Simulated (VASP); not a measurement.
# ZrCu (Pm-3m) in VASP: a series of runs, part 2 of 2

VASP 6.6.1. Earlier steps stand in the parts before.

### Step 6. Single point, r2SCAN

This run uses another cell than the first one, of 17.56 Å³/atom.

Contents of POSCAR:

```
ZrCu
1.0
    3.2747603034      0.0000000000      0.0000000000
    0.0000000000      3.2747603034      0.0000000000
    0.0000000000      0.0000000000      3.2747603034
Zr Cu
1 1
Direct
    0.5000000000      0.5000000000      0.5000000000
    0.0000000000      0.0000000000      0.0000000000
```

Contents of INCAR.step1:

```
SYSTEM = ZrCu
PREC = Accurate
ENCUT = 520
ISMEAR = 1
SIGMA = 0.05
LREAL = .False.
LASPH = .True.
NELM = 80
NBANDS = 18
GGA = PE
ALGO = Normal
EDIFF = 1E-4
LWAVE = .True.
LCHARG = .False.
```

Contents of INCAR.step2:

```
SYSTEM = ZrCu
PREC = Accurate
ENCUT = 520
EDIFF = 1E-6
ISMEAR = 1
SIGMA = 0.05
LREAL = .False.
LASPH = .True.
NELM = 80
ALGO = Normal
ISIF = 2
LWAVE = .False.
LCHARG = .False.
METAGGA = R2SCAN
LMIXTAU = .True.
NBANDS = 18
ISTART = 1
```

Contents of KPOINTS:

```
Automatic mesh
0
Gamma
  7 7 7
  0 0 0
```

Potentials or basis: VASP PAW PBE potentials, release 64 (Zr_sv, Cu).

Run with:

```bash
> cat potpaw_PBE.64/Zr_sv/POTCAR potpaw_PBE.64/Cu/POTCAR > POTCAR
> cp INCAR.step1 INCAR
> mpirun -np 1 vasp_std > vasp.out
> cp INCAR.step2 INCAR
> mpirun -np 1 vasp_std > vasp.out
```

OUTCAR:

```text
SYSTEM = ZrCu
   PREC = Accurate
   ENCUT = 520
   EDIFF = 1E-6
   ISMEAR = 1
   LREAL = .False.
   LASPH = .True.
   NELM = 80
   ISIF = 2
   METAGGA = R2SCAN
   ISTART = 1

 ion  position               nearest neighbor table
   1  0.500  0.500  0.500-   2 2.84   2 2.84   2 2.84   2 2.84   2 2.84   2 2.84   2 2.84   2 2.84

   2  0.000  0.000  0.000-   1 2.84   1 2.84   1 2.84   1 2.84   1 2.84   1 2.84   1 2.84   1 2.84

  LATTYP: Found a simple cubic cell.
 ALAT       =     3.2747603034

  Lattice vectors:

 A1 = (   3.2747603034,   0.0000000000,   0.0000000000)
 A2 = (   0.0000000000,   3.2747603034,   0.0000000000)
 A3 = (   0.0000000000,   0.0000000000,   3.2747603034)

Analysis of symmetry for initial positions (statically):
=====================================================================
 Subroutine PRICEL returns:
 Original cell was already a primitive cell.

 Routine SETGRP: Setting up the symmetry group for a
 simple cubic supercell.

 Subroutine GETGRP returns: Found 48 space group operations
 (whereof 48 operations were pure point group operations)
 out of a pool of 48 trial point group operations.

The static configuration has the point symmetry O_h .

Analysis of symmetry for dynamics (positions and initial velocities):
=====================================================================
 Subroutine PRICEL returns:
 Original cell was already a primitive cell.

 Routine SETGRP: Setting up the symmetry group for a
 simple cubic supercell.

 Subroutine GETGRP returns: Found 48 space group operations
 (whereof 48 operations were pure point group operations)
 out of a pool of 48 trial point group operations.

The dynamic configuration has the point symmetry O_h .

 Subroutine INISYM returns: Found 48 space group operations
 (whereof 48 operations are pure point group operations),
 and found     1 'primitive' translations

----------------------------------------------------------------------------------------

                                     Primitive cell

  volume of cell :      35.1187

  direct lattice vectors                    reciprocal lattice vectors
     3.274760303  0.000000000  0.000000000     0.305365861  0.000000000  0.000000000
     0.000000000  3.274760303  0.000000000     0.000000000  0.305365861  0.000000000
     0.000000000  0.000000000  3.274760303     0.000000000  0.000000000  0.305365861

  length of vectors
     3.274760303  3.274760303  3.274760303     0.305365861  0.305365861  0.305365861

  position of ions in fractional coordinates (direct lattice)
     0.500000000  0.500000000  0.500000000
     0.000000000  0.000000000  0.000000000

  ion indices of the primitive-cell ions
   primitive index   ion index
                 1           1
                 2           2

----------------------------------------------------------------------------------------

 KPOINTS: Automatic mesh

Automatic generation of k-mesh.
 Grid dimensions read from file:
 generate k-points for:    7    7    7

 Generating k-lattice:

  Cartesian coordinates                     Fractional coordinates (reciprocal lattice)
     0.043623694  0.000000000  0.000000000     0.142857143  0.000000000  0.000000000
     0.000000000  0.043623694  0.000000000     0.000000000  0.142857143  0.000000000
     0.000000000  0.000000000  0.043623694     0.000000000  0.000000000  0.142857143

  Length of vectors
     0.043623694  0.043623694  0.043623694

  Shift w.r.t. Gamma in fractional coordinates (k-lattice)
     0.000000000  0.000000000  0.000000000

 Subroutine IBZKPT returns following result:
 ===========================================

 Found     20 irreducible k-points:

 Following reciprocal coordinates:
            Coordinates               Weight
  0.000000  0.000000  0.000000      1.000000
  0.142857  0.000000  0.000000      6.000000
  0.285714  0.000000  0.000000      6.000000
  0.428571  0.000000  0.000000      6.000000
  0.142857  0.142857  0.000000     12.000000
  0.285714  0.142857  0.000000     24.000000
[... 12 lines left out ...]
  0.428571  0.428571  0.285714     24.000000
  0.428571  0.428571  0.428571      8.000000
   k-points           NKPTS =     20   k-points in BZ     NKDIM =     20   number of bands    NBANDS=     18
   number of dos      NEDOS =    301   number of ions     NIONS =      2
   total plane-waves  NPLWV =  13824
   dimension x,y,z NGX =    24 NGY =   24 NGZ =   24
   dimension x,y,z NGXF=    48 NGYF=   48 NGZF=   48
   ions per type =               1   1
   NGX,Y,Z   is equivalent  to a cutoff of  12.18, 12.18, 12.18 a.u.
   NGXF,Y,Z  is equivalent  to a cutoff of  24.37, 24.37, 24.37 a.u.
 SYSTEM =  ZrCu
   PREC   = accura    normal or accurate (medium, high low for compatibility)
   ISTART =      1    job   : 0-new  1-cont  2-samecut
   ICHARG =      0    charge: 1-file 2-atom 10-const
   ISPIN  =      1    spin polarized calculation?
   LNONCOLLINEAR =      F non collinear calculations
   LSORBIT =      F    spin-orbit coupling
   LASPH  =      T    aspherical Exc in radial PAW
   ENCUT  =  520.0 eV  38.22 Ry    6.18 a.u.   6.09  6.09  6.09*2*pi/ulx,y,z
   NELM   =     80;   NELMIN=  2; NELMDL=  0     # of ELM steps
   EDIFF  = 0.1E-05   stopping-criterion for ELM
   LREAL  =      F    real-space projection
   EDIFFG = 0.1E-04   stopping-criterion for IOM
   NSW    =      0    number of steps for IOM
   IBRION =     -1    ionic relax: 0-MD 1-quasi-New 2-CG
   NFREE  =      0    steps in history (QN), initial steepest desc. (CG)
   ISIF   =      2    stress and relaxation
   ISYM   =      2    0-nonsym 1-usesym 2-fastsym
   POTIM  = 0.5000    time-step for ionic-motion
   TEBEG  =    0.0;   TEEND  =   0.0 temperature during run
   PSTRESS=    0.0 pullay stress
   NELECT =      23.0000    total number of electrons
   NUPDOWN=      -1.0000    fix difference up-down
   EMIN   =  10.00;   EMAX   =-10.00  energy-range for DOS
   EFERMI =   0.00;   METHOD = LEGACY
   ISMEAR =     1;   SIGMA  =   0.05  broadening in eV -4-tet -1-fermi 0-gaus
   EFERMI_NEDOS =   21; number of points for ismear=-14 and -15
   IALGO  =     38    algorithm
   IMIX   =      4    mixing-type and parameters
     AMIX     =   0.40;   BMIX     =  1.00
     AMIX_MAG =   1.60;   BMIX_MAG =  1.00
  volume/ion in A,a.u.               =      17.56       118.50
  Fermi-wavevector in a.u.,A,eV,Ry     =   1.421689  2.686603 27.500089  2.021200
  Thomas-Fermi vector in A             =   2.542472
   LORBIT       =      0    0 simple, 1 ext, 2 COOP (PROOUT), +10 PAW based schemes
   METAGGA = R2SCAN    functional components
   LHFCALC =     F    Hartree Fock is set to
   AEXX    =    0.0000 exact exchange contribution
   IVDW    =     0    specifies the selected vdW correction
   LEPSILON=     F    determine dielectric tensor
   LRPA    =     F    only Hartree local field effects (RPA)
 non-spin polarized calculation
 Methfessel and Paxton  Order N= 1 SIGMA  =   0.05
  energy-cutoff  :      520.00
  volume of cell :       35.12
 maximum number of plane-waves:       961
   NGX = 13   NGY = 13   NGZ = 13

 number of electron      22.9999960 magnetization

 Free energy of the ion-electron system (eV)
  ---------------------------------------------------
  ext. energy  EPLUGINS =         0.00000000
  ---------------------------------------------------
  free energy    TOTEN  =       -33.74509623 eV

  energy without entropy =      -33.74449081  energy(sigma->0) =      -33.74489442

 E-fermi :   8.5000     XC(G=0): -12.6117

 val. band max:        8.4901408431   @ k =   0.1429   0.1429   0.1429
 cond. band min:       8.5124512979   @ k =   0.2857   0.1429   0.1429
 fundamental gap:      0.0223104548
 Fermi energy:         8.4999752976

 k-point     1 :       0.0000    0.0000    0.0000
  band No.  band energies     occupation
      1     -42.1305      2.00000
      2     -19.2435      2.00000
      3     -19.2435      2.00000
      4     -19.2435      2.00000
      5       0.9408      2.00000
      6       4.2331      2.00000
[... 10 lines left out ...]
     17      15.6306      0.00000
     18      15.6306      0.00000
[... 379 lines left out ...]
 k-point    20 :       0.4286    0.4286    0.4286
  band No.  band energies     occupation
      1     -42.0186      2.00000
      2     -19.5757      2.00000
      3     -19.5734      2.00000
      4     -19.5734      2.00000
      5       4.9257      2.00000
      6       5.0357      2.00000
[... 10 lines left out ...]
     17      16.5358      0.00000
     18      16.5358      0.00000

------------------------ aborting loop because EDIFF is reached ----------------------------------------

  FORCE on cell =-STRESS in cart. coord.  units (eV):
  Direction    XX          YY          ZZ          XY          YZ          ZX
  --------------------------------------------------------------------------------------
  -------------------------------------------------------------------------------------
  Total       -0.4250539     -0.4250539     -0.4250539      0.0000000     -0.0000000      0.0000000
  in kB      -19.3917090    -19.3917090    -19.3917090      0.0000000     -0.0000000      0.0000000
  external PRESSURE =     -19.3917090 kB  Pullay stress =       0.0000000 kB

 VOLUME and BASIS-vectors are now :
 -----------------------------------------------------------------------------
  energy-cutoff  :      520.00
  volume of cell :       35.12
      direct lattice vectors                 reciprocal lattice vectors
     3.274760303  0.000000000  0.000000000     0.305365861  0.000000000  0.000000000
     0.000000000  3.274760303  0.000000000     0.000000000  0.305365861  0.000000000
     0.000000000  0.000000000  3.274760303     0.000000000  0.000000000  0.305365861

 POSITION                                       TOTAL-FORCE (eV/Angst)
 -----------------------------------------------------------------------------------
      1.63738      1.63738      1.63738         0.000000      0.000000      0.000000
      0.00000      0.00000      0.00000         0.000000      0.000000      0.000000
 -----------------------------------------------------------------------------------
    total drift:                                0.000000      0.000000     -0.000000

  FREE ENERGIE OF THE ION-ELECTRON SYSTEM (eV)
  ---------------------------------------------------
  free  energy   TOTEN  =       -33.7450962311 eV

  energy  without entropy=      -33.7444908061  energy(sigma->0) =      -33.74489442
```

It took 19 s on 1 thread of Intel Xeon 6975P-C (Granite Rapids), shared host; peak memory 0.14 GiB.

What came out:

| Quantity | Value |
| --- | --- |
| Free energy | -33.7451 eV |
| Pressure | -1.9 GPa |
| Band gap on the k mesh | zero (an odd number of electrons rules out a gap without spin polarisation) |

Levels at points of the mesh, in eV from the Fermi level:
| k point | band 8 | band 9 | band 10 | band 11 | band 12 | band 13 | band 14 | band 15 | band 16 | band 17 |
| --- | --- | --- | --- | --- | --- | --- | --- | --- | --- | --- |
| (0.00, 0.00, 0.00) | -3.10 | -3.10 | -3.10 | -0.11 | -0.11 | 4.16 | 4.16 | 4.16 | 7.13 | 7.13 |

Caveat: the PAW data sets were made with another functional, which shifts forces and pressure a little.

### Step 7. Overview

| cell | gap on the mesh (eV) | pressure (GPa) |
| --- | --- | --- |
| a = 3.183 Å, 2 atoms | none | 10.1 |
| a = 3.217 Å, 2 atoms | none | 5.1 |
| a = 3.241 Å, 2 atoms | none | 2.1 |
| a = 3.257 Å, 2 atoms | none | 0.1 |
| a = 3.275 Å, 2 atoms | none | -1.9 |

Alike in all rows: task single point; level r2SCAN; potentials or basis VASP PAW PBE potentials, release 64 (Zr_sv, Cu); no spin polarisation; k mesh 7 × 7 × 7; cutoff (eV) 520; smearing methfessel-paxton 0.05 eV.

Caveats: the PAW data sets were made with another functional, which shifts forces and pressure a little; the cell stands under pressure (at least some runs).

Total energies depend on the potentials used, so only differences within one code and one set of settings carry meaning.
